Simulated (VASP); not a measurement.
# LaSi3Ir (I4mm) in VASP: further runs

Runs on LaSi3Ir. Level: PBEsol. Tasks: single point, relaxation of cell and atoms.

Program: VASP 6.6.1. These are calculated values, not measurements. Logs are shortened: lines on timing, memory, paths and dates and some standing lists are left out, and cuts for length are marked.

### 1 The cell of the first run

It takes space group I4mm (No. 107, tetragonal). Conventional cell: a = 4.255 Å, b = 4.255 Å, c = 9.809 Å, α = 90.00°, β = 90.00°, γ = 90.00°. La (site symmetry 4mm) has 13 Si at 3.13 to 4.05 Å and 5 Ir at 3.37 to 3.39 Å and 4 La at 4.26 Å within 4.3 Å. Within 3.2 Å of Si (site symmetry 2mm) lie 2 Ir at 2.38 Å and 6 Si at 2.59 to 3.01 Å and 2 La at 3.15 Å. Si (site symmetry 4mm) has 1 Ir at 2.37 Å and 4 Si at 2.59 Å and 4 La at 3.13 Å within 3.2 Å. Ir (site symmetry 4mm) has 5 Si at 2.37 to 2.38 Å within 3.1 Å.

### 2 Single point, PBEsol

Contents of INCAR:

```
  ALGO = Normal
  EDIFF = 1E-6
  ENCUT = 520
  GGA = PS
  ISIF = 2
  ISMEAR = 0
  LASPH = T
  LCHARG = F
  LREAL = F
  LWAVE = F
  NBANDS = 24
  NELM = 60
  PREC = Accurate
  SIGMA = 0.05
```

Contents of KPOINTS:

```
k-points
0
Gamma
  10 10 10
```

Contents of POSCAR:

```
LaSi3Ir
1.0
   -2.1276832383      2.1276832383      4.9044709826
    2.1276832383     -2.1276832383      4.9044709826
    2.1276832383      2.1276832383     -4.9044709826
La Si Ir
1 3 1
Direct
   -0.0011729607     -0.0011729607      0.0000000000
    0.7623921097      0.2623921097      0.5000000000
    0.2623921097      0.7623921097      0.5000000000
    0.4122147311      0.4122147311      0.0000000000
    0.6536740101      0.6536740101      0.0000000000
```

Potentials or basis: VASP PAW PBE potentials, release 64 (La, Si, Ir).

Run with:

```sh
$ cat potpaw_PBE.64/La/POTCAR potpaw_PBE.64/Si/POTCAR potpaw_PBE.64/Ir/POTCAR > POTCAR
$ mpirun -np 1 vasp_std > vasp.out
```

OUTCAR:

```text
EDIFF = 1E-6
   ENCUT = 520
   GGA = PS
   ISIF = 2
   ISMEAR = 0
   LASPH = T
   LREAL = F
   NELM = 60
   PREC = Accurate

 ion  position               nearest neighbor table
   1  0.999  0.999  0.000-   4 3.13   4 3.13   4 3.13   4 3.13   3 3.15   2 3.15   3 3.15   2 3.15
                             2 3.35   3 3.35   3 3.35   2 3.35   5 3.37   5 3.37   5 3.37   5 3.37
   2  0.762  0.262  0.500-   5 2.38   5 2.38   4 2.59   4 2.59   3 3.01   3 3.01   3 3.01   3 3.01
                             1 3.15   1 3.15   1 3.35   1 3.35
   3  0.262  0.762  0.500-   5 2.38   5 2.38   4 2.59   4 2.59   2 3.01   2 3.01   2 3.01   2 3.01
                             1 3.15   1 3.15   1 3.35   1 3.35
   4  0.412  0.412  0.000-   5 2.37   3 2.59   2 2.59   3 2.59   2 2.59   1 3.13   1 3.13   1 3.13
                             1 3.13
   5  0.654  0.654  0.000-   4 2.37   2 2.38   3 2.38   2 2.38   3 2.38   1 3.37   1 3.37   1 3.37
                             1 3.37   1 3.39

  LATTYP: Found a body centered tetragonal cell.
 ALAT       =     4.2553664766
 C/A-ratio  =     2.3050757248

  Lattice vectors:

 A1 = (  -2.1276832383,   2.1276832383,   4.9044709826)
 A2 = (   2.1276832383,  -2.1276832383,   4.9044709826)
 A3 = (   2.1276832383,   2.1276832383,  -4.9044709826)

Analysis of symmetry for initial positions (statically):
=====================================================================
 Subroutine PRICEL returns:
 Original cell was already a primitive cell.

 Routine SETGRP: Setting up the symmetry group for a
 body centered tetragonal supercell.

 Subroutine GETGRP returns: Found  8 space group operations
 (whereof  8 operations were pure point group operations)
 out of a pool of 16 trial point group operations.

The static configuration has the point symmetry C_4v.

Analysis of symmetry for dynamics (positions and initial velocities):
=====================================================================
 Subroutine PRICEL returns:
 Original cell was already a primitive cell.

 Routine SETGRP: Setting up the symmetry group for a
 body centered tetragonal supercell.

 Subroutine GETGRP returns: Found  8 space group operations
 (whereof  8 operations were pure point group operations)
 out of a pool of 16 trial point group operations.

The dynamic configuration has the point symmetry C_4v.

 Subroutine INISYM returns: Found  8 space group operations
 (whereof  8 operations are pure point group operations),
 and found     1 'primitive' translations

----------------------------------------------------------------------------------------

                                     Primitive cell

  volume of cell :      88.8109

  direct lattice vectors                    reciprocal lattice vectors
    -2.127683238  2.127683238  4.904470983     0.000000000  0.234997386  0.101947795
     2.127683238 -2.127683238  4.904470983     0.234997386  0.000000000  0.101947795
     2.127683238  2.127683238 -4.904470983     0.234997386  0.234997386  0.000000000

  length of vectors
     5.753947127  5.753947127  5.753947127     0.256158397  0.256158397  0.332336491

  position of ions in fractional coordinates (direct lattice)
     0.998827039  0.998827039  0.000000000
     0.762392110  0.262392110  0.500000000
     0.262392110  0.762392110  0.500000000
     0.412214731  0.412214731  0.000000000
     0.653674010  0.653674010  0.000000000

  ion indices of the primitive-cell ions
   primitive index   ion index
                 1           1
                 2           2
                 3           3
                 4           4
                 5           5

----------------------------------------------------------------------------------------

 KPOINTS: k-points

Automatic generation of k-mesh.
 Grid dimensions read from file:
 generate k-points for:   10   10   10

 Generating k-lattice:

  Cartesian coordinates                     Fractional coordinates (reciprocal lattice)
     0.000000000  0.023499739  0.010194779     0.100000000  0.000000000  0.000000000
     0.023499739  0.000000000  0.010194779     0.000000000  0.100000000  0.000000000
     0.023499739  0.023499739  0.000000000     0.000000000  0.000000000  0.100000000

  Length of vectors
     0.025615840  0.025615840  0.033233649

  Shift w.r.t. Gamma in fractional coordinates (k-lattice)
     0.000000000  0.000000000  0.000000000

 Subroutine IBZKPT returns following result:
 ===========================================

 Found    102 irreducible k-points:

 Following reciprocal coordinates:
            Coordinates               Weight
  0.000000  0.000000  0.000000      1.000000
  0.100000  0.000000 -0.000000      8.000000
  0.200000  0.000000 -0.000000      8.000000
  0.300000  0.000000 -0.000000      8.000000
  0.400000  0.000000 -0.000000      8.000000
  0.500000  0.000000 -0.000000      4.000000
[... 16 lines left out ...]
  0.300000  0.300000 -0.000000      8.000000
  0.400000  0.300000 -0.000000     16.000000
 [... further k-points ...]
   k-points           NKPTS =    102   k-points in BZ     NKDIM =    102   number of bands    NBANDS=     24
   number of dos      NEDOS =    301   number of ions     NIONS =      5
   total plane-waves  NPLWV = 110592
   dimension x,y,z NGX =    48 NGY =   48 NGZ =   48
   dimension x,y,z NGXF=    96 NGYF=   96 NGZF=   96
   ions per type =               1   3   1
   NGX,Y,Z   is equivalent  to a cutoff of  13.87, 13.87, 13.87 a.u.
   NGXF,Y,Z  is equivalent  to a cutoff of  27.74, 27.74, 27.74 a.u.
 SYSTEM =  unknown system
   PREC   = accura    normal or accurate (medium, high low for compatibility)
   ISTART =      0    job   : 0-new  1-cont  2-samecut
   ICHARG =      2    charge: 1-file 2-atom 10-const
   ISPIN  =      1    spin polarized calculation?
   LNONCOLLINEAR =      F non collinear calculations
   LSORBIT =      F    spin-orbit coupling
   LASPH  =      T    aspherical Exc in radial PAW
   ENCUT  =  520.0 eV  38.22 Ry    6.18 a.u.  10.70 10.70 10.70*2*pi/ulx,y,z
   NELM   =     60;   NELMIN=  2; NELMDL= -5     # of ELM steps
   EDIFF  = 0.1E-05   stopping-criterion for ELM
   LREAL  =      F    real-space projection
   EDIFFG = 0.1E-04   stopping-criterion for IOM
   NSW    =      0    number of steps for IOM
   IBRION =     -1    ionic relax: 0-MD 1-quasi-New 2-CG
   NFREE  =      0    steps in history (QN), initial steepest desc. (CG)
   ISIF   =      2    stress and relaxation
   ISYM   =      2    0-nonsym 1-usesym 2-fastsym
   POTIM  = 0.5000    time-step for ionic-motion
   TEBEG  =    0.0;   TEEND  =   0.0 temperature during run
   PSTRESS=    0.0 pullay stress
   NELECT =      32.0000    total number of electrons
   NUPDOWN=      -1.0000    fix difference up-down
   EMIN   =  10.00;   EMAX   =-10.00  energy-range for DOS
   EFERMI =   0.00;   METHOD = LEGACY
   ISMEAR =     0;   SIGMA  =   0.05  broadening in eV -4-tet -1-fermi 0-gaus
   EFERMI_NEDOS =   21; number of points for ismear=-14 and -15
   IALGO  =     38    algorithm
   IMIX   =      4    mixing-type and parameters
     AMIX     =   0.40;   BMIX     =  1.00
     AMIX_MAG =   1.60;   BMIX_MAG =  1.00
  volume/ion in A,a.u.               =      17.76       119.87
  Fermi-wavevector in a.u.,A,eV,Ry     =   1.164938  2.201413 18.464200  1.357080
  Thomas-Fermi vector in A             =   2.301470
   LORBIT       =      0    0 simple, 1 ext, 2 COOP (PROOUT), +10 PAW based schemes
   GGA     = PS    functional components
   LHFCALC =     F    Hartree Fock is set to
   AEXX    =    0.0000 exact exchange contribution
   IVDW    =     0    specifies the selected vdW correction
   LEPSILON=     F    determine dielectric tensor
   LRPA    =     F    only Hartree local field effects (RPA)
 non-spin polarized calculation
 Gauss-broadening in eV      SIGMA  =   0.05
  energy-cutoff  :      520.00
  volume of cell :       88.81
 maximum number of plane-waves:      2412
 NGX is ok and might be reduce to    48
   NGX = 21   NGY = 21   NGZ = 21

 number of electron      32.0000000 magnetization

 Free energy of the ion-electron system (eV)
  ---------------------------------------------------
  ext. energy  EPLUGINS =         0.00000000
  ---------------------------------------------------
  free energy    TOTEN  =       -37.00675475 eV

  energy without entropy =      -37.00406189  energy(sigma->0) =      -37.00540832

 E-fermi :   9.6185     XC(G=0): -11.3596

 val. band max:        9.6081695042   @ k =   0.5000   0.0000  -0.0000
 cond. band min:       9.6312003356   @ k =  -0.1000  -0.2000   0.1000
 fundamental gap:      0.0230308315
 Fermi energy:         9.6184524733

 k-point     1 :       0.0000    0.0000    0.0000
  band No.  band energies     occupation
      1     -22.6365      2.00000
      2      -6.6668      2.00000
      3      -6.3825      2.00000
      4      -6.3825      2.00000
      5      -2.3251      2.00000
      6       2.8216      2.00000
[... 16 lines left out ...]
     23      12.3367      0.00000
     24      12.4762      0.00000

 k-point     2 :       0.1000    0.0000   -0.0000
  band No.  band energies     occupation
      1     -22.6346      2.00000
      2      -6.6682      2.00000
      3      -6.4314      2.00000
      4      -6.3790      2.00000
      5      -2.1958      2.00000
      6       2.5792      2.00000
[... 16 lines left out ...]
     23      12.3489      0.00000
     24      12.4819      0.00000

 k-point     3 :       0.2000    0.0000   -0.0000
  band No.  band energies     occupation
      1     -22.6295      2.00000
      2      -6.6763      2.00000
      3      -6.5458      2.00000
      4      -6.3696      2.00000
      5      -1.8414      2.00000
      6       1.9504      2.00000
[... 16 lines left out ...]
     23      12.3703      0.00000
     24      12.5103      0.00000
[... 514 lines left out ...]
 k-point    23 :       0.3000    0.3000   -0.0000
  band No.  band energies     occupation
      1     -22.6110      2.00000
      2      -6.6979      2.00000
      3      -6.6066      2.00000
      4      -6.5989      2.00000
      5      -0.5495      2.00000
      6       1.6434      2.00000
[... 16 lines left out ...]
     23      12.3032      0.00000
     24      12.5484      0.00000

 k-point    24 :       0.4000    0.3000   -0.0000
  band No.  band energies     occupation
      1     -22.6065      2.00000
      2      -6.7307      2.00000
      3      -6.6340      2.00000
      4      -6.5848      2.00000
      5      -0.1628      2.00000
      6       1.0786      2.00000
[... 16 lines left out ...]
     23      12.3020      0.00000
     24      12.5548      0.00000

 [... further k-points ...]

------------------------ aborting loop because EDIFF is reached ----------------------------------------

  FORCE on cell =-STRESS in cart. coord.  units (eV):
  Direction    XX          YY          ZZ          XY          YZ          ZX
  --------------------------------------------------------------------------------------
  -------------------------------------------------------------------------------------
  Total        0.1145389      0.1145389      0.1178071      0.0000000      0.0000000      0.0000000
  in kB        2.0663199      2.0663199      2.1252788      0.0000000      0.0000000      0.0000000
  external PRESSURE =       2.0859729 kB  Pullay stress =       0.0000000 kB

 VOLUME and BASIS-vectors are now :
 -----------------------------------------------------------------------------
  energy-cutoff  :      520.00
  volume of cell :       88.81
      direct lattice vectors                 reciprocal lattice vectors
    -2.127683238  2.127683238  4.904470983     0.000000000  0.234997386  0.101947795
     2.127683238 -2.127683238  4.904470983     0.234997386  0.000000000  0.101947795
     2.127683238  2.127683238 -4.904470983     0.234997386  0.234997386  0.000000000

 POSITION                                       TOTAL-FORCE (eV/Angst)
 -----------------------------------------------------------------------------------
      0.00000      0.00000      9.79744         0.000000      0.000000      0.004555
      0.00000      2.12768      2.57379        -0.000000     -0.000000      0.023785
      2.12768      0.00000      2.57379        -0.000000     -0.000000      0.023785
      0.00000      0.00000      4.04339         0.000000      0.000000     -0.018105
      0.00000      0.00000      6.41185         0.000000      0.000000     -0.034020
 -----------------------------------------------------------------------------------
    total drift:                               -0.000000     -0.000000      0.000785

  FREE ENERGIE OF THE ION-ELECTRON SYSTEM (eV)
  ---------------------------------------------------
  free  energy   TOTEN  =       -37.0067547534 eV

  energy  without entropy=      -37.0040618888  energy(sigma->0) =      -37.00540832
```

Wall time 6.4 min (1 thread of Intel Xeon Platinum 8375C at 2.90GHz (Ice Lake), shared host); peak memory 0.51 GiB.

Results:

```yaml
Free_energy: -37.0068 eV
Pressure: 0.2 GPa
Largest_force: 0.034 eV/Å
Band_gap_on_the_k_mesh: zero (bands 16 and 17 overlap by 1.66 eV)
```

Forces on the atoms (eV/Å):
```
La   0.000  0.000  0.005
Si   0.000  0.000  0.024
Si   0.000  0.000  0.024
Si   0.000  0.000 -0.018
Ir   0.000  0.000 -0.034
```

Caveat: the PAW data sets were made with another functional, which shifts forces and pressure a little; spin-orbit coupling is left out, which moves the levels of the heavy elements.

(Continued in part 2 of 2.)

The gap in the log of VASP goes by the Fermi energy; the results here count the filled bands.